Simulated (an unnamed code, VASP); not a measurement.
## One calculation of BaCuSeO, two programs

```
Ba Se Cu O
1.0
     4.30966    0.00000    0.00000
     0.00000    4.30966    0.00000
     0.00000    0.00000    9.78156
Ba Se Cu O
2 2 2 2
Direct
  0.50000 0.00000 0.35977
  0.00000 0.50000 0.64023
  0.00000 0.50000 0.13032
  0.50000 0.00000 0.86968
  0.00000 0.00000 0.00000
  0.50000 0.50000 0.00000
  0.00000 0.00000 0.50000
  0.50000 0.50000 0.50000
```

The cell comes from a database or a generator and needn't be the stable form of this composition.

Alike in both runs: task single point; functional PBEsol; k mesh 6 × 6 × 3; occupations gaussian, width 0.02 eV; no spin polarisation.

|  | VASP | unnamed code |
| --- | --- | --- |
| version | VASP 6.6.1 | unnamed code |
| potentials or method | VASP PAW PBE potentials, release 54 (Ba_sv, Se, Cu, O) | unnamed-code PAW |
| plane-wave cutoff (eV) | 520 | 420 |
| valence electrons in the cell | 66 | 102 |

The unnamed code gave:

| Quantity | Value |
| --- | --- |
| gap on the k mesh at the Fermi level (eV) | none |
| pressure (GPa) | -4.5 |
| largest component of the traceless stress (GPa) | 0.73 |
| rms of the force components (eV/Å) | 0.237 |

Estimate VASP's values.

gap on the k mesh at the Fermi level (eV): none; pressure (GPa): -3.4; largest component of the traceless stress (GPa): 0.59; rms of the force components (eV/Å): 0.152.

Atom by atom the forces differ by 0.096 eV/Å (rms over components). A gap of «none» marks a metal or a gap that the smearing closes. The functional is the same, so the differences come from potentials, cutoffs and numerics. The two sets of potentials don't hold the same shells in valence.

Caveats: the run has no spin polarisation; semilocal functionals often make such compounds metallic where correlation or magnetic order opens a gap, which also shifts bond lengths; the PAW data sets were made with another functional, which shifts forces and pressure a little (VASP); the PAW data sets come from PBE, with cores solved anew for the run's functional, which leaves a small shift of forces and pressure (unnamed code). With open d or f shells a metallic result of PBEsol can be an artefact of self-interaction; +U or a hybrid may open a gap. Spin-orbit coupling is left out, which matters for the levels of Ba.

Run times:

|  | VASP | unnamed code |
| --- | --- | --- |
| wall time | not given | 12 s |
| run on | 1 core | 4 threads |
| processor | Intel Xeon Platinum 8259CL (Skylake/Cascade Lake) | Arm Neoverse N1 |
| launch command | `mpirun -np 1 vasp_std > vasp.out` | `dft run input.yaml --threads 4 --pin off --max-ram 11264MiB --backend cpu --events-out ev --progress --plain --runs-dir out` |

Each run was timed once on a shared host, so it is rough. A time includes anything else that the run computed. The unnamed code was a development build.
